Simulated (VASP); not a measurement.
# YbMn2Sb2 (P-3m1) in VASP: single point with PBE

Aim: the single point of YbMn2Sb2 with PBE.

All numbers are computed with VASP 6.6.1; they aren't measurements. Logs are shortened: lines on timing, memory, paths and dates and some standing lists are left out, and cuts for length are marked.

### 1 The cell of the first run

It takes space group P-3m1 (No. 164, trigonal). The conventional cell has a = 4.522 Å, b = 4.522 Å, c = 7.439 Å, α = 90.00°, β = 90.00°, γ = 120.00°. Within 4.3 Å of Yb (site symmetry -3m) lie 6 Sb at 3.25 Å and 6 Mn at 3.85 Å. Sb (site symmetry 3m) has 4 Mn at 2.68 to 2.76 Å and 3 Yb at 3.25 Å within 3.5 Å. Mn (site symmetry 3m) has 4 Sb at 2.68 to 2.76 Å and 3 Mn at 3.16 Å within 3.5 Å.

### 2 Single point, PBE, collinear spin, ferromagnetic start

INCAR

```
SYSTEM = YbMn2Sb2
PREC     = Accurate       ! precision mode
ENCUT    = 520            ! plane-wave cutoff, eV
EDIFF    = 1E-7           ! SCF threshold, eV
ISMEAR   = -1             ! smearing method
SIGMA    = 0.05           ! smearing width, eV
LREAL    = .False.        ! projectors in reciprocal space
LASPH    = .True.         ! aspherical terms in the spheres
NELM     = 150            ! most SCF steps
ALGO     = Normal         ! electronic algorithm
ISIF     = 2              ! what is computed and relaxed
LWAVE    = .False.        ! write WAVECAR
LCHARG   = .True.         ! write CHGCAR
ISPIN    = 2              ! spin polarisation
MAGMOM   = 2.5 0 0 5.5 5.5 ! initial moments
LORBIT   = 11             ! projections on sites
LMAXMIX  = 6              ! l up to which the mixer works
GGA      = PE             ! functional
LELF     = .True.         ! ELF
LVHAR    = .True.       
NBANDS   = 42             ! bands
```

KPOINTS

```
regular mesh
0
Gamma
  7 7 4
  0 0 0
```

POSCAR

```
YbMn2Sb2
1.0
    4.5220000000      0.0000000000      0.0000000000
   -2.2610000000      3.9161668759      0.0000000000
    0.0000000000      0.0000000000      7.4390000000
Yb Sb Mn
1 2 2
Direct
    0.0000000000      0.0000000000      0.0000000000
    0.6666666667      0.3333333333      0.7400000000
    0.3333333333      0.6666666667      0.2600000000
    0.6666666667      0.3333333333      0.3800000000
    0.3333333333      0.6666666667      0.6200000000
```

Potentials or basis: VASP PAW PBE potentials, release 64 (Yb, Sb, Mn_pv).

Run with:

```sh
> cat potpaw_PBE.64/Yb/POTCAR potpaw_PBE.64/Sb/POTCAR potpaw_PBE.64/Mn_pv/POTCAR > POTCAR
> mpirun -np 1 vasp_std > vasp.out
```

OUTCAR:

```text
SYSTEM = YbMn2Sb2
   PREC = Accurate
   ENCUT = 520
   EDIFF = 1E-7
   ISMEAR = -1
   LREAL = .False.
   LASPH = .True.
   NELM = 150
   ISIF = 2
   ISPIN = 2
   LORBIT = 11
   GGA = PE

 ion  position               nearest neighbor table
   1  0.000  0.000  0.000-   2 3.25   3 3.25   3 3.25   2 3.25   2 3.25   3 3.25
   2  0.667  0.333  0.740-   4 2.68   5 2.76   5 2.76   5 2.76   1 3.25   1 3.25   1 3.25
   3  0.333  0.667  0.260-   5 2.68   4 2.76   4 2.76   4 2.76   1 3.25   1 3.25   1 3.25
   4  0.667  0.333  0.380-   2 2.68   3 2.76   3 2.76   3 2.76   5 3.16   5 3.16   5 3.16
   5  0.333  0.667  0.620-   3 2.68   2 2.76   2 2.76   2 2.76   4 3.16   4 3.16   4 3.16

  LATTYP: Found a hexagonal cell.
 ALAT       =     4.5220000000
 C/A-ratio  =     1.6450685537

  Lattice vectors:

 A1 = (   4.5220000000,   0.0000000000,   0.0000000000)
 A2 = (  -2.2610000000,   3.9161668759,   0.0000000000)
 A3 = (   0.0000000000,   0.0000000000,   7.4390000000)

Analysis of symmetry for initial positions (statically):
=====================================================================
 Subroutine PRICEL returns:
 Original cell was already a primitive cell.

 Routine SETGRP: Setting up the symmetry group for a
 hexagonal supercell.

 Subroutine GETGRP returns: Found 12 space group operations
 (whereof 12 operations were pure point group operations)
 out of a pool of 24 trial point group operations.

The static configuration has the point symmetry D_3d.

Analysis of symmetry for dynamics (positions and initial velocities):
=====================================================================
 Subroutine PRICEL returns:
 Original cell was already a primitive cell.

 Routine SETGRP: Setting up the symmetry group for a
 hexagonal supercell.

 Subroutine GETGRP returns: Found 12 space group operations
 (whereof 12 operations were pure point group operations)
 out of a pool of 24 trial point group operations.

The dynamic configuration has the point symmetry D_3d.

Analysis of structural, dynamic, and magnetic symmetry:
=====================================================================
 Subroutine PRICEL returns:
 Original cell was already a primitive cell.

 Routine SETGRP: Setting up the symmetry group for a
 hexagonal supercell.
[... 140 lines left out ...]
   LEPSILON=     F    determine dielectric tensor
   LRPA    =     F    only Hartree local field effects (RPA)
 spin polarized calculation
  energy-cutoff  :      520.00
  volume of cell :      131.74
 maximum number of plane-waves:      3616
 NGX is ok and might be reduce to    36
   NGX = 17   NGY = 17   NGZ = 27

 number of electron      59.9999988 magnetization      10.4699561

 number of electron      59.9999994 magnetization       8.4856983

 Free energy of the ion-electron system (eV)
  ---------------------------------------------------
  ext. energy  EPLUGINS =         0.00000000
  ---------------------------------------------------
  free energy    TOTEN  =       -30.60492386 eV

  energy without entropy =      -30.53948885  energy(sigma->0) =      -30.57220635

 E-fermi :   5.1244     XC(G=0):  -9.8301

 val. band max:        5.1226216806   @ k =   0.2857   0.1429   0.5000
 cond. band min:       5.1303462198   @ k =   0.0000   0.2857   0.2500
 fundamental gap:      0.0077245392
 Fermi energy:         5.1244491944

 spin component 1

 k-point     1 :       0.0000    0.0000    0.0000
  band No.  band energies     occupation
      1     -46.6055      1.00000
      2     -45.1075      1.00000
      3     -45.1075      1.00000
      4     -45.0955      1.00000
      5     -45.0955      1.00000
      6     -45.0342      1.00000
[... 1069 lines left out ...]
     41       9.5098      0.00000
     42       9.6504      0.00000

 [... further k-points ...]

 spin component 2

 k-point     1 :       0.0000    0.0000    0.0000
  band No.  band energies     occupation
      1     -46.6007      1.00000
      2     -41.0316      1.00000
      3     -41.0192      1.00000
      4     -41.0055      1.00000
      5     -41.0055      1.00000
      6     -40.9908      1.00000
[... 1069 lines left out ...]
     41       9.7596      0.00000
     42       9.9745      0.00000

 [... further k-points ...]

------------------------ aborting loop because EDIFF is reached ----------------------------------------

  FORCE on cell =-STRESS in cart. coord.  units (eV):
  Direction    XX          YY          ZZ          XY          YZ          ZX
  --------------------------------------------------------------------------------------
  -------------------------------------------------------------------------------------
  Total       -1.1268841     -1.1268841      0.5942554      0.0000000      0.0000000      0.0000000
  in kB      -13.7051413    -13.7051413      7.2273227      0.0000000      0.0000000      0.0000000
  external PRESSURE =      -6.7276533 kB  Pullay stress =       0.0000000 kB

 VOLUME and BASIS-vectors are now :
 -----------------------------------------------------------------------------
  energy-cutoff  :      520.00
  volume of cell :      131.74
      direct lattice vectors                 reciprocal lattice vectors
     4.522000000  0.000000000  0.000000000     0.221141088  0.127675867  0.000000000
    -2.261000000  3.916166876  0.000000000     0.000000000  0.255351733  0.000000000
     0.000000000  0.000000000  7.439000000     0.000000000  0.000000000  0.134426670

 POSITION                                       TOTAL-FORCE (eV/Angst)
 -----------------------------------------------------------------------------------
      0.00000      0.00000      0.00000        -0.000000      0.000000      0.000000
      2.26100      1.30539      5.50486         0.000000     -0.000000      0.535503
     -0.00000      2.61078      1.93414        -0.000000      0.000000     -0.535503
      2.26100      1.30539      2.82682        -0.000000      0.000000     -0.292475
     -0.00000      2.61078      4.61218         0.000000      0.000000      0.292475
 -----------------------------------------------------------------------------------
    total drift:                               -0.000000     -0.000000     -0.000000

  FREE ENERGIE OF THE ION-ELECTRON SYSTEM (eV)
  ---------------------------------------------------
  free  energy   TOTEN  =       -30.6049238604 eV

  energy  without entropy=      -30.5394888464  energy(sigma->0) =      -30.57220635

 total charge

# of ion       s       p       d       f       tot
--------------------------------------------------
    1        2.116   5.994   0.309  13.613  22.032
    2        1.107   1.399   0.029   0.000   2.534
    3        1.107   1.399   0.029   0.000   2.534
    4        0.267   6.192   4.969   0.000  11.429
    5        0.267   6.192   4.969   0.000  11.429
--------------------------------------------------
tot          4.864  21.176  10.305  13.613  49.958

 magnetization (x)

# of ion       s       p       d       f       tot
--------------------------------------------------
    1        0.008   0.004   0.044  -0.035   0.021
    2        0.003  -0.047   0.009   0.000  -0.036
    3        0.003  -0.047   0.009   0.000  -0.036
    4        0.042   0.042   3.796   0.000   3.879
    5        0.042   0.042   3.796   0.000   3.879
--------------------------------------------------
tot          0.096  -0.007   7.654  -0.035   7.709
```

It took 21 min on 1 thread of Intel Xeon Platinum 8488C (Sapphire Rapids), shared host; peak memory 0.48 GiB.

Results:

```
Free energy                                           : -30.6049 eV
Pressure                                              : -0.7 GPa
Largest force                                         : 0.536 eV/Å
Net moment                                            : 8.49 μB per cell
Site moments                                          : Yb +0.02; Sb -0.04; Mn +3.88 μB
Valence electrons inside the program's atomic spheres : Yb 22.03; Sb 2.53; Mn 11.43
```

Forces in eV/Å, atoms in the order of the input:
```
Yb   0.000  0.000  0.000
Sb   0.000  0.000  0.536
Sb   0.000  0.000 -0.536
Mn   0.000  0.000 -0.292
Mn   0.000  0.000  0.292
```

Caveat: spin-orbit coupling is left out, which moves the levels of the heavy elements; the run started ferromagnetic, and an antiferromagnetic order may lie lower in energy. The state reached can hang on the start; a lower one may exist.
